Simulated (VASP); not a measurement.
# YZn (Fm-3m) in VASP: notebook, part 2 of 2

VASP 6.6.1.

### Step 5. Single point, r2SCAN

This run uses another cell than the first one, of 25.64 Å³/atom.

POSCAR

```
YZn
1.0
    0.0000000000      2.9488507343      2.9488507343
    2.9488507343      0.0000000000      2.9488507343
    2.9488507343      2.9488507343      0.0000000000
Y Zn
1 1
Direct
    0.0000000000      0.0000000000      0.0000000000
    0.5000000000      0.5000000000      0.5000000000
```

INCAR.step1

```
PREC     = Accurate       # precision mode
ENCUT    = 520            # plane-wave cutoff, eV
ISMEAR   = -1             # smearing method
SIGMA    = 0.1            # smearing width, eV
LREAL    = False          # projectors in reciprocal space
LASPH    = True           # aspherical terms in the spheres
NELM     = 80             # most SCF steps
NBANDS   = 18             # bands
GGA      = PE             # functional
ALGO     = Normal         # electronic algorithm
EDIFF    = 1E-4           # SCF threshold, eV
LWAVE    = True           # write WAVECAR
LCHARG   = False          # write CHGCAR
```

INCAR.step2

```
PREC     = Accurate       # precision mode
ENCUT    = 520            # plane-wave cutoff, eV
EDIFF    = 1E-6           # SCF threshold, eV
ISMEAR   = -1             # smearing method
SIGMA    = 0.1            # smearing width, eV
LREAL    = False          # projectors in reciprocal space
LASPH    = True           # aspherical terms in the spheres
NELM     = 80             # most SCF steps
ALGO     = Normal         # electronic algorithm
ISIF     = 2              # what is computed and relaxed
LWAVE    = False          # write WAVECAR
LCHARG   = False          # write CHGCAR
METAGGA  = R2SCAN         # meta-GGA
LMIXTAU  = True         
NBANDS   = 18             # bands
ISTART   = 1
```

KPOINTS

```
regular mesh
0
Gamma
  7 7 7
```

Potentials or basis: VASP PAW PBE potentials, release 64 (Y_sv, Zn).

Run with:

```console
$ cat potpaw_PBE.64/Y_sv/POTCAR potpaw_PBE.64/Zn/POTCAR > POTCAR
$ cp INCAR.step1 INCAR
$ mpirun -np 1 vasp_std > vasp.out
$ cp INCAR.step2 INCAR
$ mpirun -np 1 vasp_std > vasp.out
```

OUTCAR:

```text
PREC = Accurate
   ENCUT = 520
   EDIFF = 1E-6
   ISMEAR = -1
   LREAL = False
   LASPH = True
   NELM = 80
   ISIF = 2
   METAGGA = R2SCAN
   ISTART = 1

 ion  position               nearest neighbor table
   1  0.000  0.000  0.000-   2 2.95   2 2.95   2 2.95   2 2.95   2 2.95   2 2.95
   2  0.500  0.500  0.500-   1 2.95   1 2.95   1 2.95   1 2.95   1 2.95   1 2.95

  LATTYP: Found a face centered cubic cell.
 ALAT       =     5.8977014686

  Lattice vectors:

 A1 = (   0.0000000000,   2.9488507343,   2.9488507343)
 A2 = (   2.9488507343,   0.0000000000,   2.9488507343)
 A3 = (   2.9488507343,   2.9488507343,   0.0000000000)

Analysis of symmetry for initial positions (statically):
=====================================================================
 Subroutine PRICEL returns:
 Original cell was already a primitive cell.

 Routine SETGRP: Setting up the symmetry group for a
 face centered cubic supercell.

 Subroutine GETGRP returns: Found 48 space group operations
 (whereof 48 operations were pure point group operations)
 out of a pool of 48 trial point group operations.

The static configuration has the point symmetry O_h .

Analysis of symmetry for dynamics (positions and initial velocities):
=====================================================================
 Subroutine PRICEL returns:
 Original cell was already a primitive cell.

 Routine SETGRP: Setting up the symmetry group for a
 face centered cubic supercell.

 Subroutine GETGRP returns: Found 48 space group operations
 (whereof 48 operations were pure point group operations)
 out of a pool of 48 trial point group operations.

The dynamic configuration has the point symmetry O_h .

 Subroutine INISYM returns: Found 48 space group operations
[... 103 lines left out ...]
   NELECT =      23.0000    total number of electrons
   NUPDOWN=      -1.0000    fix difference up-down
   EMIN   =  10.00;   EMAX   =-10.00  energy-range for DOS
   EFERMI =   0.00;   METHOD = LEGACY
   ISMEAR =    -1;   SIGMA  =   0.10  broadening in eV -4-tet -1-fermi 0-gaus
   EFERMI_NEDOS =   21; number of points for ismear=-14 and -15
   IALGO  =     38    algorithm
   IMIX   =      4    mixing-type and parameters
     AMIX     =   0.40;   BMIX     =  1.00
     AMIX_MAG =   1.60;   BMIX_MAG =  1.00
  volume/ion in A,a.u.               =      25.64       173.04
  Fermi-wavevector in a.u.,A,eV,Ry     =   1.253107  2.368028 21.364901  1.570276
  Thomas-Fermi vector in A             =   2.386975
   LORBIT       =      0    0 simple, 1 ext, 2 COOP (PROOUT), +10 PAW based schemes
   METAGGA = R2SCAN    functional components
   LHFCALC =     F    Hartree Fock is set to
   AEXX    =    0.0000 exact exchange contribution
   IVDW    =     0    specifies the selected vdW correction
   LEPSILON=     F    determine dielectric tensor
   LRPA    =     F    only Hartree local field effects (RPA)
 non-spin polarized calculation
  energy-cutoff  :      520.00
  volume of cell :       51.28
 maximum number of plane-waves:      1411
   NGX = 15   NGY = 15   NGZ = 15

 number of electron      22.9999991 magnetization

 Free energy of the ion-electron system (eV)
  ---------------------------------------------------
  ext. energy  EPLUGINS =         0.00000000
  ---------------------------------------------------
  free energy    TOTEN  =       -29.43511988 eV

  energy without entropy =      -29.36836886  energy(sigma->0) =      -29.40174437

 E-fermi :   2.4365     XC(G=0): -10.5481

 val. band max:        2.4241548905   @ k =   0.4286   0.2857   0.0000
 cond. band min:       2.4741990658   @ k =   0.4286   0.1429   0.0000
 fundamental gap:      0.0500441753
 Fermi energy:         2.4364887698

 k-point     1 :       0.0000    0.0000    0.0000
  band No.  band energies     occupation
      1     -42.0015      2.00000
      2     -21.2545      2.00000
      3     -21.2545      2.00000
      4     -21.2545      2.00000
      5      -5.1611      2.00000
      6      -5.1611      2.00000
[... 397 lines left out ...]
      5      -5.1181      2.00000
      6      -5.0708      2.00000
[... 10 lines left out ...]
     17       7.5497      0.00000
     18       8.7456      0.00000

------------------------ aborting loop because EDIFF is reached ----------------------------------------

  FORCE on cell =-STRESS in cart. coord.  units (eV):
  Direction    XX          YY          ZZ          XY          YZ          ZX
  --------------------------------------------------------------------------------------
  -------------------------------------------------------------------------------------
  Total       -0.0030850     -0.0030850     -0.0030850     -0.0000000      0.0000000      0.0000000
  in kB       -0.0963778     -0.0963778     -0.0963778     -0.0000000      0.0000000      0.0000000
  external PRESSURE =      -0.0963778 kB  Pullay stress =       0.0000000 kB

 VOLUME and BASIS-vectors are now :
 -----------------------------------------------------------------------------
  energy-cutoff  :      520.00
  volume of cell :       51.28
      direct lattice vectors                 reciprocal lattice vectors
     0.000000000  2.948850734  2.948850734    -0.169557582  0.169557582  0.169557582
     2.948850734  0.000000000  2.948850734     0.169557582 -0.169557582  0.169557582
     2.948850734  2.948850734  0.000000000     0.169557582  0.169557582 -0.169557582

 POSITION                                       TOTAL-FORCE (eV/Angst)
 -----------------------------------------------------------------------------------
      0.00000      0.00000      0.00000        -0.000000     -0.000000     -0.000000
      2.94885      2.94885      2.94885         0.000000      0.000000      0.000000
 -----------------------------------------------------------------------------------
    total drift:                                0.000000     -0.000000      0.000000

  FREE ENERGIE OF THE ION-ELECTRON SYSTEM (eV)
  ---------------------------------------------------
  free  energy   TOTEN  =       -29.4351198808 eV

  energy  without entropy=      -29.3683688616  energy(sigma->0) =      -29.40174437
```

OSZICAR.step1:

```text
N       E                     dE             d eps       ncg     rms          rms(c)
DAV:   1     0.114812823358E+03    0.11481E+03   -0.11568E+04   720   0.143E+03
DAV:   2    -0.141823968091E+01   -0.11623E+03   -0.11327E+03   750   0.307E+02
DAV:   3    -0.803139040911E+01   -0.66132E+01   -0.65119E+01   964   0.684E+01
DAV:   4    -0.818692569607E+01   -0.15554E+00   -0.15500E+00   936   0.821E+00
DAV:   5    -0.818877118659E+01   -0.18455E-02   -0.18449E-02   932   0.804E-01    0.276E+01
DAV:   6    -0.783815763648E+01    0.35061E+00   -0.71579E-01   920   0.953E+00    0.169E+01
DAV:   7    -0.777068557001E+01    0.67472E-01   -0.54008E-01   928   0.483E+00    0.341E+00
DAV:   8    -0.776153487155E+01    0.91507E-02   -0.66509E-02   874   0.275E+00    0.830E-01
DAV:   9    -0.775755735939E+01    0.39775E-02   -0.28122E-02   754   0.118E+00    0.348E-01
DAV:  10    -0.775743208498E+01    0.12527E-03   -0.19915E-03   766   0.267E-01    0.186E-01
DAV:  11    -0.775744101912E+01   -0.89341E-05   -0.11842E-04   610   0.836E-02
   1 F= -.77574410E+01 E0= -.77194180E+01  d E =-.760460E-01
```

Wall time 1.9 min (1 thread of Intel Xeon 8259CL, shared host); peak memory 0.21 GiB.

Results:

```yaml
Free_energy: -29.4351 eV
Pressure: 0.0 GPa
Band_gap_on_the_k_mesh: zero (an odd number of electrons rules out a gap without spin polarisation)
```

Levels at points of the mesh, in eV from the Fermi level:
```tsv
k point	band 9	band 10	band 11	band 12	band 13	band 14
(0.00, 0.00, 0.00)	-7.52	-6.92	1.86	1.86	1.86	2.93
```

Caveat: the PAW data sets were made with another functional, which shifts forces and pressure a little.

### Step 6. Summary

| cell | gap on the mesh (eV) | pressure (GPa) |
| --- | --- | --- |
| a = 3.777 Å, angles 60.0°, 2 atoms | none | 30.2 |
| a = 3.866 Å, angles 60.0°, 2 atoms | none | 20.1 |
| a = 3.985 Å, angles 60.0°, 2 atoms | none | 10.1 |
| a = 4.170 Å, angles 60.0°, 2 atoms | none | 0.0 |

Alike in all rows: task single point; level r2SCAN; potentials or basis VASP PAW PBE potentials, release 64 (Y_sv, Zn); no spin polarisation; k mesh 7 × 7 × 7; cutoff (eV) 520; smearing fermi-dirac 0.1 eV.

Caveats: the PAW data sets were made with another functional, which shifts forces and pressure a little; the cell stands under pressure (at least some runs).

Absolute energies hang on the potentials; compare differences alone.

The gap in the log of VASP goes by the Fermi energy; the results here count the filled bands.